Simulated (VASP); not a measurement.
# Si15Sb (a cell with a defect) in VASP: notebook

Si15Sb (a cell with a defect) is run at these levels: PBE, LDA; tasks: single point.

Program: VASP 6.6.1. These are calculated values, not measurements. Logs are shortened: lines on timing, memory, paths and dates and some standing lists are left out, and cuts for length are marked.

## 1. The cell of the first run

The cell holds a defect, 32 atoms: a = 9.474 Å, b = 9.474 Å, c = 9.474 Å, α = 109.47°, β = 109.47°, γ = 109.47°.

## 2. Single point, PBE

The input, INCAR:

```
SYSTEM = Si15Sb
PREC = Accurate
ENCUT = 400
EDIFF = 1E-6
ISMEAR = -1
SIGMA = 0.01
LREAL = Auto
LASPH = .True.
NELM = 120
ALGO = Normal
ISIF = 2
LWAVE = .False.
LCHARG = .False.
GGA = PE
NELECT = 128.0
NBANDS = 87
GGA_COMPAT = .False.
```

The input, KPOINTS:

```
regular mesh
0
Gamma
  1 1 1
  0 0 0
```

The input, POSCAR:

```
Si15Sb
1.0
   -5.4697269702      5.4697269702      5.4697269702
    5.4697269702     -5.4697269702      5.4697269702
    5.4697269702      5.4697269702     -5.4697269702
Si Sb
30 2
Direct
   -0.0004876508     -0.0048399918      0.2507652797
   -0.0003932647      0.2504410848     -0.0044722146
   -0.0042540293      0.4996859064      0.7530093883
   -0.0041467324      0.7527280251      0.5000332097
    0.2527333751      0.0005958251      0.0009611957
    0.2486605912      0.2443877300      0.7491460176
    0.2486396658      0.7488793208      0.2446185159
    0.5039969738      0.0041823980      0.7552695270
    0.5010728689      0.2244391837      0.5000438886
    0.5009817123      0.4996885474      0.2246935870
    0.5041277946      0.7549696481      0.0045463314
    0.7517547529     -0.0013056752      0.4999746072
    0.7426642201      0.2466443430      0.2468688658
    0.7517674476      0.4996384917     -0.0009952539
    0.7761320185      0.7749055466      0.7751266963
   -0.0011904330      0.0005589680      0.4999531834
   -0.0257896297      0.2244948907      0.2248177711
   -0.0011968382      0.4995858488      0.0008661311
    0.0077283342      0.7528179651      0.7531238983
    0.2464065417     -0.0047443821      0.2446963673
    0.2464193391      0.2442802888     -0.0045441648
    0.2494418334      0.4997442847      0.7751921895
    0.2494458866      0.7747521188      0.4999410080
    0.4978732186     -0.0013334122     -0.0009866675
    0.5016660069      0.2505280138      0.7553475307
    0.5016587393      0.7550352383      0.2508379815
    0.7508819062      0.0042505117      0.7491626371
    0.7546884351      0.2465300598      0.4999360195
    0.7546810456      0.4997558250      0.2468785882
    0.7509267545      0.7487899459      0.0044333179
    0.2296844715      0.4995995506      0.4999647492
    0.5210049555      0.4995970454      0.4999008342
```

Potentials or basis: VASP PAW PBE potentials, release 64 (Si, Sb).

On the command line:

```
> cat potpaw_PBE.64/Si/POTCAR potpaw_PBE.64/Sb/POTCAR > POTCAR
> mpirun -np 1 vasp_gam > vasp.out
```

OUTCAR:

```text
SYSTEM = Si15Sb
   PREC = Accurate
   ENCUT = 400
   EDIFF = 1E-6
   ISMEAR = -1
   LREAL = Auto
   LASPH = .True.
   NELM = 120
   ISIF = 2
   GGA = PE
   NELECT = 128.0

 ion  position               nearest neighbor table
   1  1.000  0.995  0.251-  30 2.34  17 2.35  16 2.35  20 2.36
   2  1.000  0.250  0.996-  27 2.34  17 2.35  18 2.35  21 2.36
   3  0.996  0.500  0.753-  18 2.34  22 2.34  19 2.36  28 2.36
   4  0.996  0.753  0.500-  16 2.34  23 2.34  29 2.36  19 2.36
   5  0.253  0.001  0.001-  24 2.33  19 2.34  20 2.35  21 2.35
   6  0.249  0.244  0.749-  21 2.34  22 2.35  16 2.35  25 2.36
[... 24 lines left out ...]
  31  0.230  0.500  0.500-  17 2.55  23 2.55  22 2.55  32 2.76
  32  0.521  0.500  0.500-   9 2.55  15 2.55  10 2.55  31 2.76

  LATTYP: Found a body centered cubic cell.
 ALAT       =    10.9394539404

  Lattice vectors:

 A1 = (  -5.4697269702,   5.4697269702,   5.4697269702)
 A2 = (   5.4697269702,  -5.4697269702,   5.4697269702)
 A3 = (   5.4697269702,   5.4697269702,  -5.4697269702)

Analysis of symmetry for initial positions (statically):
=====================================================================
 Subroutine PRICEL returns:
 Original cell was already a primitive cell.

 Routine SETGRP: Setting up the symmetry group for a
 body centered cubic supercell.

 Subroutine GETGRP returns: Found  1 space group operations
 (whereof  1 operations were pure point group operations)
 out of a pool of 48 trial point group operations.

The static configuration has the point symmetry C_1 .

Analysis of symmetry for dynamics (positions and initial velocities):
=====================================================================
 Subroutine PRICEL returns:
 Original cell was already a primitive cell.

 Routine SETGRP: Setting up the symmetry group for a
 body centered cubic supercell.

 Subroutine GETGRP returns: Found  1 space group operations
 (whereof  1 operations were pure point group operations)
 out of a pool of 48 trial point group operations.

The dynamic configuration has the point symmetry C_1 .

 Subroutine INISYM returns: Found  1 space group operations
 (whereof  1 operations are pure point group operations),
 and found     1 'primitive' translations

----------------------------------------------------------------------------------------

                                     Primitive cell

  volume of cell :     654.5713

  direct lattice vectors                    reciprocal lattice vectors
    -5.469726970  5.469726970  5.469726970     0.000000000  0.091412241  0.091412241
     5.469726970 -5.469726970  5.469726970     0.091412241  0.000000000  0.091412241
     5.469726970  5.469726970 -5.469726970     0.091412241  0.091412241  0.000000000

  length of vectors
     9.473845016  9.473845016  9.473845016     0.129276431  0.129276431  0.129276431

  position of ions in fractional coordinates (direct lattice)
     0.999512349  0.995160008  0.250765280
     0.999606735  0.250441085  0.995527785
     0.995745971  0.499685906  0.753009388
     0.995853268  0.752728025  0.500033210
     0.252733375  0.000595825  0.000961196
     0.248660591  0.244387730  0.749146018
[... 24 lines left out ...]
     0.229684472  0.499599551  0.499964749
     0.521004955  0.499597045  0.499900834

  ion indices of the primitive-cell ions
   primitive index   ion index
                 1           1
                 2           2
                 3           3
                 4           4
                 5           5
                 6           6
[... 24 lines left out ...]
                31          31
                32          32

----------------------------------------------------------------------------------------

 KPOINTS: regular mesh

Automatic generation of k-mesh.
 Grid dimensions read from file:
 generate k-points for:    1    1    1

 Generating k-lattice:

  Cartesian coordinates                     Fractional coordinates (reciprocal lattice)
     0.000000000  0.091412241  0.091412241     1.000000000  0.000000000  0.000000000
     0.091412241  0.000000000  0.091412241     0.000000000  1.000000000  0.000000000
     0.091412241  0.091412241  0.000000000     0.000000000  0.000000000  1.000000000

  Length of vectors
     0.129276431  0.129276431  0.129276431

  Shift w.r.t. Gamma in fractional coordinates (k-lattice)
     0.000000000  0.000000000  0.000000000

 Subroutine IBZKPT returns following result:
 ===========================================

 Found      1 irreducible k-points:

 Following reciprocal coordinates:
            Coordinates               Weight
  0.000000  0.000000  0.000000      1.000000
   k-points           NKPTS =      1   k-points in BZ     NKDIM =      1   number of bands    NBANDS=     87
   number of dos      NEDOS =    301   number of ions     NIONS =     32
   total plane-waves  NPLWV = 262144
   dimension x,y,z NGX =    64 NGY =   64 NGZ =   64
   dimension x,y,z NGXF=   128 NGYF=  128 NGZF=  128
   ions per type =              30   2
   NGX,Y,Z   is equivalent  to a cutoff of  11.23, 11.23, 11.23 a.u.
   NGXF,Y,Z  is equivalent  to a cutoff of  22.46, 22.46, 22.46 a.u.
 SYSTEM =  Si15Sb
   PREC   = accura    normal or accurate (medium, high low for compatibility)
   ISTART =      0    job   : 0-new  1-cont  2-samecut
   ICHARG =      2    charge: 1-file 2-atom 10-const
   ISPIN  =      1    spin polarized calculation?
   LNONCOLLINEAR =      F non collinear calculations
   LSORBIT =      F    spin-orbit coupling
   LASPH  =      T    aspherical Exc in radial PAW
   ENCUT  =  400.0 eV  29.40 Ry    5.42 a.u.  15.45 15.45 15.45*2*pi/ulx,y,z
   NELM   =    120;   NELMIN=  2; NELMDL= -5     # of ELM steps
   EDIFF  = 0.1E-05   stopping-criterion for ELM
   LREAL  =      T    real-space projection
   EDIFFG = 0.1E-04   stopping-criterion for IOM
   NSW    =      0    number of steps for IOM
   IBRION =     -1    ionic relax: 0-MD 1-quasi-New 2-CG
   NFREE  =      0    steps in history (QN), initial steepest desc. (CG)
   ISIF   =      2    stress and relaxation
   ISYM   =      2    0-nonsym 1-usesym 2-fastsym
   POTIM  = 0.5000    time-step for ionic-motion
   TEBEG  =    0.0;   TEEND  =   0.0 temperature during run
   PSTRESS=    0.0 pullay stress
   NELECT =     128.0000    total number of electrons
   NUPDOWN=      -1.0000    fix difference up-down
   EMIN   =  10.00;   EMAX   =-10.00  energy-range for DOS
   EFERMI =   0.00;   METHOD = LEGACY
   ISMEAR =    -1;   SIGMA  =   0.01  broadening in eV -4-tet -1-fermi 0-gaus
   EFERMI_NEDOS =   21; number of points for ismear=-14 and -15
   IALGO  =     38    algorithm
   IMIX   =      4    mixing-type and parameters
     AMIX     =   0.40;   BMIX     =  1.00
     AMIX_MAG =   1.60;   BMIX_MAG =  1.00
  volume/ion in A,a.u.               =      20.46       138.04
  Fermi-wavevector in a.u.,A,eV,Ry     =   0.950224  1.795662 12.285041  0.902925
  Thomas-Fermi vector in A             =   2.078580
   LORBIT       =      0    0 simple, 1 ext, 2 COOP (PROOUT), +10 PAW based schemes
   GGA     = PE    functional components
   LHFCALC =     F    Hartree Fock is set to
   AEXX    =    0.0000 exact exchange contribution
   IVDW    =     0    specifies the selected vdW correction
   LEPSILON=     F    determine dielectric tensor
   LRPA    =     F    only Hartree local field effects (RPA)
 non-spin polarized calculation
  energy-cutoff  :      400.00
  volume of cell :      654.57
 maximum number of plane-waves:      5997
 NGX is ok and might be reduce to    64
   NGX = 31   NGY = 31   NGZ = 31

 number of electron     127.9999997 magnetization

 Free energy of the ion-electron system (eV)
  ---------------------------------------------------
  ext. energy  EPLUGINS =         0.00000000
  ---------------------------------------------------
  free energy    TOTEN  =      -177.36272170 eV

  energy without entropy =     -177.36272170  energy(sigma->0) =     -177.36272170

 E-fermi :   6.2111     XC(G=0):  -9.3547

 val. band max:        6.0069724183   @ k =   0.0000   0.0000   0.0000
 cond. band min:       6.4076298370   @ k =   0.0000   0.0000   0.0000
 fundamental gap:      0.4006574187
 Fermi energy:         6.2111336518

 k-point     1 :       0.0000    0.0000    0.0000
  band No.  band energies     occupation
      1      -6.1565      2.00000
      2      -4.8530      2.00000
      3      -4.5572      2.00000
      4      -3.9465      2.00000
      5      -3.9463      2.00000
      6      -3.8826      2.00000
[... 68 lines left out ...]
     75       8.3862      0.00000
     76       8.4028      0.00000
 [bands above 76 left out]

------------------------ aborting loop because EDIFF is reached ----------------------------------------

  FORCE on cell =-STRESS in cart. coord.  units (eV):
  Direction    XX          YY          ZZ          XY          YZ          ZX
  --------------------------------------------------------------------------------------
  -------------------------------------------------------------------------------------
  Total       -2.6081636     -2.6113770     -2.6081982      0.9870447     -0.9926430      0.9885460
  in kB       -6.3839353     -6.3918006     -6.3840200      2.4159640     -2.4296669      2.4196388
  external PRESSURE =      -6.3865853 kB  Pullay stress =       0.0000000 kB

 VOLUME and BASIS-vectors are now :
 -----------------------------------------------------------------------------
  energy-cutoff  :      400.00
  volume of cell :      654.57
      direct lattice vectors                 reciprocal lattice vectors
    -5.469726970  5.469726970  5.469726970     0.000000000  0.091412241  0.091412241
     5.469726970 -5.469726970  5.469726970     0.091412241  0.000000000  0.091412241
     5.469726970  5.469726970 -5.469726970     0.091412241  0.091412241  0.000000000

 POSITION                                       TOTAL-FORCE (eV/Angst)
 -----------------------------------------------------------------------------------
      1.34781      1.39542      9.53870        -0.011752     -0.082942      0.049378
      1.34753      9.54300      1.39216        -0.011735      0.048786     -0.081596
      1.40544      6.83207      4.06085        -0.051210     -0.056133      0.051012
      1.40522      4.06487      6.82922        -0.050750      0.050780     -0.056210
     -1.37387      1.38438      1.38038         0.120336     -0.056976     -0.056786
      4.07425      4.12100     -1.40078         0.082153      0.012248      0.049156
[... 24 lines left out ...]
      4.21103      1.25831      1.25431         0.087887     -0.085657     -0.086276
      2.61723      2.85142      2.84809        -0.083597      0.084509      0.087434
 -----------------------------------------------------------------------------------
    total drift:                                0.008939     -0.004796     -0.000560

  FREE ENERGIE OF THE ION-ELECTRON SYSTEM (eV)
  ---------------------------------------------------
  free  energy   TOTEN  =      -177.3627217032 eV

  energy  without entropy=     -177.3627217007  energy(sigma->0) =     -177.36272170
```

Run time: 94 s. Hardware: 1 thread of Intel Xeon (Emerald Rapids), shared host; peak memory 0.52 GiB.

Results:

```yaml
Free_energy: -177.3627 eV
Largest_force: 0.191 eV/Å
```

Forces in eV/Å, atoms in the order of the input:
```
Si  -0.012 -0.083  0.049
Si  -0.012  0.049 -0.082
Si  -0.051 -0.056  0.051
Si  -0.051  0.051 -0.056
Si   0.120 -0.057 -0.057
Si   0.082  0.012  0.049
Si   0.082  0.051  0.012
Si  -0.051 -0.082  0.011
Si  -0.078  0.078 -0.156
Si  -0.076 -0.155  0.077
Si  -0.050  0.011 -0.082
Si   0.057 -0.057 -0.120
Si   0.057  0.051  0.050
Si   0.056 -0.120 -0.057
Si   0.156  0.079  0.078
Si  -0.058  0.057  0.120
Si  -0.155 -0.077 -0.078
Si  -0.058  0.121  0.058
Si  -0.055 -0.051 -0.051
Si   0.048  0.082 -0.012
Si   0.049 -0.012  0.082
Si   0.077  0.154 -0.077
Si   0.079 -0.078  0.156
Si  -0.121  0.058  0.058
Si  -0.083 -0.049 -0.012
Si  -0.083 -0.011 -0.049
Si   0.011  0.082 -0.050
Si   0.051 -0.051  0.056
Si   0.051  0.056 -0.052
Si   0.012 -0.050  0.082
Sb   0.088 -0.086 -0.086
Sb  -0.084  0.085  0.087
```

Caveat: the k points lie up to 0.81 Å⁻¹ apart, too coarse for converged energies, forces and pressures; the cell carries a net charge on a neutralising background, which shifts energy and pressure; the cell is charged against a uniform background, so pressure and absolute levels hang on convention; spin-orbit coupling is left out, which moves the levels of the heavy elements.

(Continued in part 2 of 3.)
